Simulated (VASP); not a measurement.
# Rh4C in VASP: a series of runs

The runs below take Rh4C through single point, with PBEsol.

Program: VASP 6.6.1. These are calculated values, not measurements. Logs are shortened: lines on timing, memory, paths and dates and some standing lists are left out, and cuts for length are marked.

**1. The cell of the first run**

The cell holds a slab with vacuum, 5 atoms: a = 2.673 Å, b = 2.673 Å, c = 24.670 Å, α = 90.00°, β = 90.00°, γ = 90.00°.

**2. Single point, PBEsol**

INCAR reads:

```
SYSTEM = Rh4C
  PREC = Accurate
  ENCUT = 520
  EDIFF = 1E-6
  ISMEAR = 0
  SIGMA = 0.1
  LREAL = .False.
  LASPH = .True.
  NELM = 80
  ALGO = Normal
  ISIF = 2
  LWAVE = .False.
  LCHARG = .False.
  LDIPOL = .True.
  IDIPOL = 3
  DIPOL = 0.5 0.5 0.497
  GGA = PS
  NBANDS = 40
```

KPOINTS reads:

```
regular mesh
0
Gamma
  11 11 1
  0 0 0
```

POSCAR reads:

```
Rh4C
1.0
    2.6728587948      0.0000000000      0.0000000000
    0.0000000000      2.6728587948      0.0000000000
    0.0000000000      0.0000000000     24.6699897369
Rh C
4 1
Direct
    0.5000000000      0.5000000000      0.3445481774
    0.0000000000      0.0000000000      0.4211593394
    0.5000000000      0.5000000000      0.4963714481
    0.0000000000      0.0000000000      0.5775119014
    0.0000000000      0.0000000000      0.6455438994
```

Potentials or basis: VASP PAW PBE potentials, release 64 (Rh_pv, C).

On the command line:

```bash
$ cat potpaw_PBE.64/Rh_pv/POTCAR potpaw_PBE.64/C/POTCAR > POTCAR
$ mpirun -np 1 vasp_std > vasp.out
```

OUTCAR:

```text
SYSTEM = Rh4C
   PREC = Accurate
   ENCUT = 520
   EDIFF = 1E-6
   ISMEAR = 0
   LREAL = .False.
   LASPH = .True.
   NELM = 80
   ISIF = 2
   GGA = PS

 ion  position               nearest neighbor table
   1  0.500  0.500  0.345-   2 2.67   2 2.67   2 2.67   2 2.67
   2  0.000  0.000  0.421-   3 2.65   3 2.65   3 2.65   3 2.65   1 2.67   1 2.67   1 2.67   1 2.67

   3  0.500  0.500  0.496-   2 2.65   2 2.65   2 2.65   2 2.65   4 2.75   4 2.75   4 2.75   4 2.75

   4  0.000  0.000  0.578-   5 1.68   3 2.75   3 2.75   3 2.75   3 2.75
   5  0.000  0.000  0.646-   4 1.68

  LATTYP: Found a simple tetragonal cell.
 ALAT       =     2.6728587948
 C/A-ratio  =     9.2298140796

  Lattice vectors:

 A1 = (   2.6728587948,   0.0000000000,   0.0000000000)
 A2 = (   0.0000000000,   2.6728587948,   0.0000000000)
 A3 = (   0.0000000000,   0.0000000000,  24.6699897369)

Analysis of symmetry for initial positions (statically):
=====================================================================
 Subroutine PRICEL returns:
 Original cell was already a primitive cell.

 Routine SETGRP: Setting up the symmetry group for a
 simple tetragonal supercell.

 Subroutine GETGRP returns: Found  8 space group operations
 (whereof  8 operations were pure point group operations)
 out of a pool of 16 trial point group operations.

The static configuration has the point symmetry C_4v.

Analysis of symmetry for dynamics (positions and initial velocities):
=====================================================================
 Subroutine PRICEL returns:
 Original cell was already a primitive cell.

 Routine SETGRP: Setting up the symmetry group for a
 simple tetragonal supercell.

 Subroutine GETGRP returns: Found  8 space group operations
 (whereof  8 operations were pure point group operations)
 out of a pool of 16 trial point group operations.

The dynamic configuration has the point symmetry C_4v.

 Subroutine INISYM returns: Found  8 space group operations
 (whereof  8 operations are pure point group operations),
 and found     1 'primitive' translations

----------------------------------------------------------------------------------------

                                     Primitive cell

  volume of cell :     176.2467

  direct lattice vectors                    reciprocal lattice vectors
     2.672858795  0.000000000  0.000000000     0.374131249  0.000000000  0.000000000
     0.000000000  2.672858795  0.000000000     0.000000000  0.374131249  0.000000000
     0.000000000  0.000000000 24.669989737     0.000000000  0.000000000  0.040535080

  length of vectors
     2.672858795  2.672858795 24.669989737     0.374131249  0.374131249  0.040535080

  position of ions in fractional coordinates (direct lattice)
     0.500000000  0.500000000  0.344548177
     0.000000000  0.000000000  0.421159339
     0.500000000  0.500000000  0.496371448
     0.000000000  0.000000000  0.577511901
     0.000000000  0.000000000  0.645543899

  ion indices of the primitive-cell ions
   primitive index   ion index
                 1           1
                 2           2
                 3           3
                 4           4
                 5           5

----------------------------------------------------------------------------------------

 KPOINTS: regular mesh

Automatic generation of k-mesh.
 Grid dimensions read from file:
 generate k-points for:   11   11    1

 Generating k-lattice:

  Cartesian coordinates                     Fractional coordinates (reciprocal lattice)
     0.034011932  0.000000000  0.000000000     0.090909091  0.000000000  0.000000000
     0.000000000  0.034011932  0.000000000     0.000000000  0.090909091  0.000000000
     0.000000000  0.000000000  0.040535080     0.000000000  0.000000000  1.000000000

  Length of vectors
     0.034011932  0.034011932  0.040535080

  Shift w.r.t. Gamma in fractional coordinates (k-lattice)
     0.000000000  0.000000000  0.000000000

 Subroutine IBZKPT returns following result:
 ===========================================

 Found     21 irreducible k-points:

 Following reciprocal coordinates:
            Coordinates               Weight
  0.000000  0.000000  0.000000      1.000000
  0.090909  0.000000  0.000000      4.000000
  0.181818  0.000000  0.000000      4.000000
  0.272727  0.000000  0.000000      4.000000
  0.363636  0.000000  0.000000      4.000000
  0.454545  0.000000  0.000000      4.000000
[... 13 lines left out ...]
  0.454545  0.363636  0.000000      8.000000
  0.454545  0.454545  0.000000      4.000000
   k-points           NKPTS =     21   k-points in BZ     NKDIM =     21   number of bands    NBANDS=     40
   number of dos      NEDOS =    301   number of ions     NIONS =      5
   total plane-waves  NPLWV =  76800
   dimension x,y,z NGX =    20 NGY =   20 NGZ =  192
   dimension x,y,z NGXF=    40 NGYF=   40 NGZF=  384
   ions per type =               4   1
   NGX,Y,Z   is equivalent  to a cutoff of  12.44, 12.44, 12.94 a.u.
   NGXF,Y,Z  is equivalent  to a cutoff of  24.88, 24.88, 25.88 a.u.
 SYSTEM =  Rh4C
   PREC   = accura    normal or accurate (medium, high low for compatibility)
   ISTART =      0    job   : 0-new  1-cont  2-samecut
   ICHARG =      2    charge: 1-file 2-atom 10-const
   ISPIN  =      1    spin polarized calculation?
   LNONCOLLINEAR =      F non collinear calculations
   LSORBIT =      F    spin-orbit coupling
   LASPH  =      T    aspherical Exc in radial PAW
   ENCUT  =  520.0 eV  38.22 Ry    6.18 a.u.   4.97  4.97 45.87*2*pi/ulx,y,z
   NELM   =     80;   NELMIN=  2; NELMDL= -5     # of ELM steps
   EDIFF  = 0.1E-05   stopping-criterion for ELM
   LREAL  =      F    real-space projection
   EDIFFG = 0.1E-04   stopping-criterion for IOM
   NSW    =      0    number of steps for IOM
   IBRION =     -1    ionic relax: 0-MD 1-quasi-New 2-CG
   NFREE  =      0    steps in history (QN), initial steepest desc. (CG)
   ISIF   =      2    stress and relaxation
   ISYM   =      2    0-nonsym 1-usesym 2-fastsym
   POTIM  = 0.5000    time-step for ionic-motion
   TEBEG  =    0.0;   TEEND  =   0.0 temperature during run
   PSTRESS=    0.0 pullay stress
   NELECT =      64.0000    total number of electrons
   NUPDOWN=      -1.0000    fix difference up-down
   EMIN   =  10.00;   EMAX   =-10.00  energy-range for DOS
   EFERMI =   0.00;   METHOD = LEGACY
   ISMEAR =     0;   SIGMA  =   0.10  broadening in eV -4-tet -1-fermi 0-gaus
   EFERMI_NEDOS =   21; number of points for ismear=-14 and -15
   IALGO  =     38    algorithm
   IMIX   =      4    mixing-type and parameters
     AMIX     =   0.40;   BMIX     =  1.00
     AMIX_MAG =   1.60;   BMIX_MAG =  1.00
  volume/ion in A,a.u.               =      35.25       237.87
  Fermi-wavevector in a.u.,A,eV,Ry     =   1.167960  2.207124 18.560110  1.364130
  Thomas-Fermi vector in A             =   2.304453
   LORBIT       =      0    0 simple, 1 ext, 2 COOP (PROOUT), +10 PAW based schemes
   GGA     = PS    functional components
   LHFCALC =     F    Hartree Fock is set to
   AEXX    =    0.0000 exact exchange contribution
   IVDW    =     0    specifies the selected vdW correction
   LEPSILON=     F    determine dielectric tensor
   LRPA    =     F    only Hartree local field effects (RPA)
 non-spin polarized calculation
 Gauss-broadening in eV      SIGMA  =   0.10
  energy-cutoff  :      520.00
  volume of cell :      176.25
 maximum number of plane-waves:      4777
 NGX is ok and might be reduce to    20
   NGX =  9   NGY =  9   NGZ = 91

 dipolmoment           0.000000      0.000000     -0.262945 electrons x Angstroem

 number of electron      63.9999988 magnetization

 dipolmoment           0.000000      0.000000      0.052740 electrons x Angstroem

 Free energy of the ion-electron system (eV)
  ---------------------------------------------------
  ext. energy  EPLUGINS =         0.00000000
  ---------------------------------------------------
  free energy    TOTEN  =       -36.98729794 eV

  energy without entropy =      -36.96339785  energy(sigma->0) =      -36.97534789

 E-fermi :   0.2058     XC(G=0):  -5.7659

 val. band max:        0.1906208754   @ k =   0.1818   0.1818   0.0000
 cond. band min:       0.2848680554   @ k =   0.4545   0.3636   0.0000
 fundamental gap:      0.0942471799
 Fermi energy:         0.2058208502

 k-point     1 :       0.0000    0.0000    0.0000
  band No.  band energies     occupation
      1     -47.4130      2.00000
      2     -46.7138      2.00000
      3     -46.4010      2.00000
      4     -46.4010      2.00000
      5     -46.2729      2.00000
      6     -46.2387      2.00000
[... 32 lines left out ...]
     39       4.1966      0.00000
     40       4.1966      0.00000

 k-point     2 :       0.0909    0.0000    0.0000
  band No.  band energies     occupation
      1     -47.4089      2.00000
      2     -46.7092      2.00000
      3     -46.4485      2.00000
      4     -46.3957      2.00000
      5     -46.2947      2.00000
      6     -46.2381      2.00000
[... 32 lines left out ...]
     39       3.9316      0.00000
     40       4.2403      0.00000

 k-point     3 :       0.1818    0.0000    0.0000
  band No.  band energies     occupation
      1     -47.3980      2.00000
      2     -46.7009      2.00000
      3     -46.5554      2.00000
      4     -46.3813      2.00000
      5     -46.3726      2.00000
      6     -46.2510      2.00000
[... 32 lines left out ...]
     39       4.3523      0.00000
     40       4.7158      0.00000

 k-point     4 :       0.2727    0.0000    0.0000
  band No.  band energies     occupation
      1     -47.3847      2.00000
      2     -46.7133      2.00000
      3     -46.6686      2.00000
      4     -46.4789      2.00000
      5     -46.3619      2.00000
      6     -46.3249      2.00000
[... 32 lines left out ...]
     39       4.4947      0.00000
     40       5.8881      0.00000
[... 643 lines left out ...]
     39       7.1210      0.00000
     40       7.6761      0.00000

 k-point    20 :       0.4545    0.3636    0.0000
  band No.  band energies     occupation
      1     -47.3204      2.00000
      2     -46.8015      2.00000
      3     -46.7490      2.00000
      4     -46.6194      2.00000
      5     -46.5774      2.00000
      6     -46.5138      2.00000
[... 32 lines left out ...]
     39       6.2810      0.00000
     40       7.9473      0.00000

 k-point    21 :       0.4545    0.4545    0.0000
  band No.  band energies     occupation
      1     -47.3116      2.00000
      2     -46.8034      2.00000
      3     -46.8032      2.00000
      4     -46.6133      2.00000
      5     -46.6089      2.00000
      6     -46.4979      2.00000
[... 32 lines left out ...]
     39       7.3770      0.00000
     40       8.2693      0.00000

------------------------ aborting loop because EDIFF is reached ----------------------------------------

 vacuum level on the upper side and lower side of the slab       (xc-potential included)         0.467        -0.841

  FORCE on cell =-STRESS in cart. coord.  units (eV):
  Direction    XX          YY          ZZ          XY          YZ          ZX
  --------------------------------------------------------------------------------------
  -------------------------------------------------------------------------------------
  Total       -0.5699756     -0.5699756     -0.5990312      0.0000000     -0.0000000      0.0000000
  in kB       -5.1813850     -5.1813850     -5.4455160      0.0000000     -0.0000000      0.0000000
  external PRESSURE =      -5.2694286 kB  Pullay stress =       0.0000000 kB

 VOLUME and BASIS-vectors are now :
 -----------------------------------------------------------------------------
  energy-cutoff  :      520.00
  volume of cell :      176.25
      direct lattice vectors                 reciprocal lattice vectors
     2.672858795  0.000000000  0.000000000     0.374131249  0.000000000  0.000000000
     0.000000000  2.672858795  0.000000000     0.000000000  0.374131249  0.000000000
     0.000000000  0.000000000 24.669989737     0.000000000  0.000000000  0.040535080

 POSITION                                       TOTAL-FORCE (eV/Angst)
 -----------------------------------------------------------------------------------
      1.33643      1.33643      8.50000         0.000000      0.000000      0.664718
      0.00000      0.00000     10.39000        -0.000000     -0.000000     -0.664974
      1.33643      1.33643     12.24548         0.000000     -0.000000     -0.004420
      0.00000      0.00000     14.24721        -0.000000     -0.000000     -0.405813
      0.00000      0.00000     15.92556         0.000000     -0.000000      0.410490
 -----------------------------------------------------------------------------------
    total drift:                                0.000000      0.000000      0.000779

  FREE ENERGIE OF THE ION-ELECTRON SYSTEM (eV)
  ---------------------------------------------------
  free  energy   TOTEN  =       -36.9872979391 eV

  energy  without entropy=      -36.9633978455  energy(sigma->0) =      -36.97534789

 vacuum level on the upper side and lower side of the slab         6.529         5.185
```

Wall time 2.5 min (1 thread of Intel Xeon 6975P-C (Granite Rapids), shared host); peak memory 0.32 GiB.

Results:

* Free energy: -36.9873 eV
* Largest force: 0.665 eV/Å
* Band gap on the k mesh: zero (band 32 reaches 1.20 eV, above the bottom of band 33 at -0.41 eV)

Forces on the atoms (eV/Å):
```
Rh   0.000  0.000  0.665
Rh   0.000  0.000 -0.665
Rh   0.000  0.000 -0.004
Rh   0.000  0.000 -0.406
C    0.000  0.000  0.410
```

Levels at points of the mesh, in eV from the Fermi level:
| k point | band 29 | band 30 | band 31 | band 32 | band 33 | band 34 | band 35 | band 36 |
| --- | --- | --- | --- | --- | --- | --- | --- | --- |
| (0.00, 0.00, 0.00) | -0.82 | -0.82 | -0.77 | -0.18 | 0.28 | 0.43 | 0.58 | 0.58 |

Caveat: the PAW data sets were made with another functional, which shifts forces and pressure a little.

**3. Single point, PBEsol**

INCAR reads:

```
SYSTEM = Rh4C
PREC = Accurate
ENCUT = 520
EDIFF = 1E-6
ISMEAR = 0
SIGMA = 0.1
LREAL = .FALSE.
LASPH = .TRUE.
NELM = 80
ALGO = Normal
ISIF = 2
LWAVE = .FALSE.
LCHARG = .FALSE.
LDIPOL = .TRUE.
IDIPOL = 3
DIPOL = 0.5 0.5 0.491
GGA = PS
NBANDS = 40
```

KPOINTS reads:

```
regular mesh
0
G
  11 11 1
  0 0 0
```

POSCAR reads:

```
Rh4C
1.0
    2.6728587948      0.0000000000      0.0000000000
    0.0000000000      2.6728587948      0.0000000000
    0.0000000000      0.0000000000     24.6699897369
Rh C
4 1
Direct
    0.5000000000      0.5000000000      0.3445481774
    0.0000000000      0.0000000000      0.4211593394
    0.5000000000      0.5000000000      0.4954156144
    0.0000000000      0.0000000000      0.5825323967
    0.5000000000      0.5000000000      0.6093034705
```

Potentials or basis: VASP PAW PBE potentials, release 64 (Rh_pv, C).

On the command line:

```bash
$ cat potpaw_PBE.64/Rh_pv/POTCAR potpaw_PBE.64/C/POTCAR > POTCAR
$ mpirun -np 1 vasp_std > vasp.out
```

Wall time 2.4 min (1 thread of Intel Xeon 6975P-C (Granite Rapids), shared host); peak memory 0.32 GiB.

It converged, with:

* Free energy: -38.2593 eV
* Largest force: 0.628 eV/Å
* Band gap on the k mesh: zero (band 32 reaches 1.19 eV, above the bottom of band 33 at 0.01 eV)

Forces on the atoms (eV/Å):
```
Rh   0.000  0.000  0.628
Rh   0.000  0.000 -0.628
Rh   0.000  0.000 -0.004
Rh   0.000  0.000 -0.004
C    0.000  0.000  0.009
```

Levels at points of the mesh, in eV from the Fermi level:
```
           k point  band 30  band 31  band 32  band 33  band 34  band 35
(0.00, 0.00, 0.00)    -1.01    -0.81    -0.80     0.12     0.45     0.45
```

Caveat: the PAW data sets were made with another functional, which shifts forces and pressure a little.
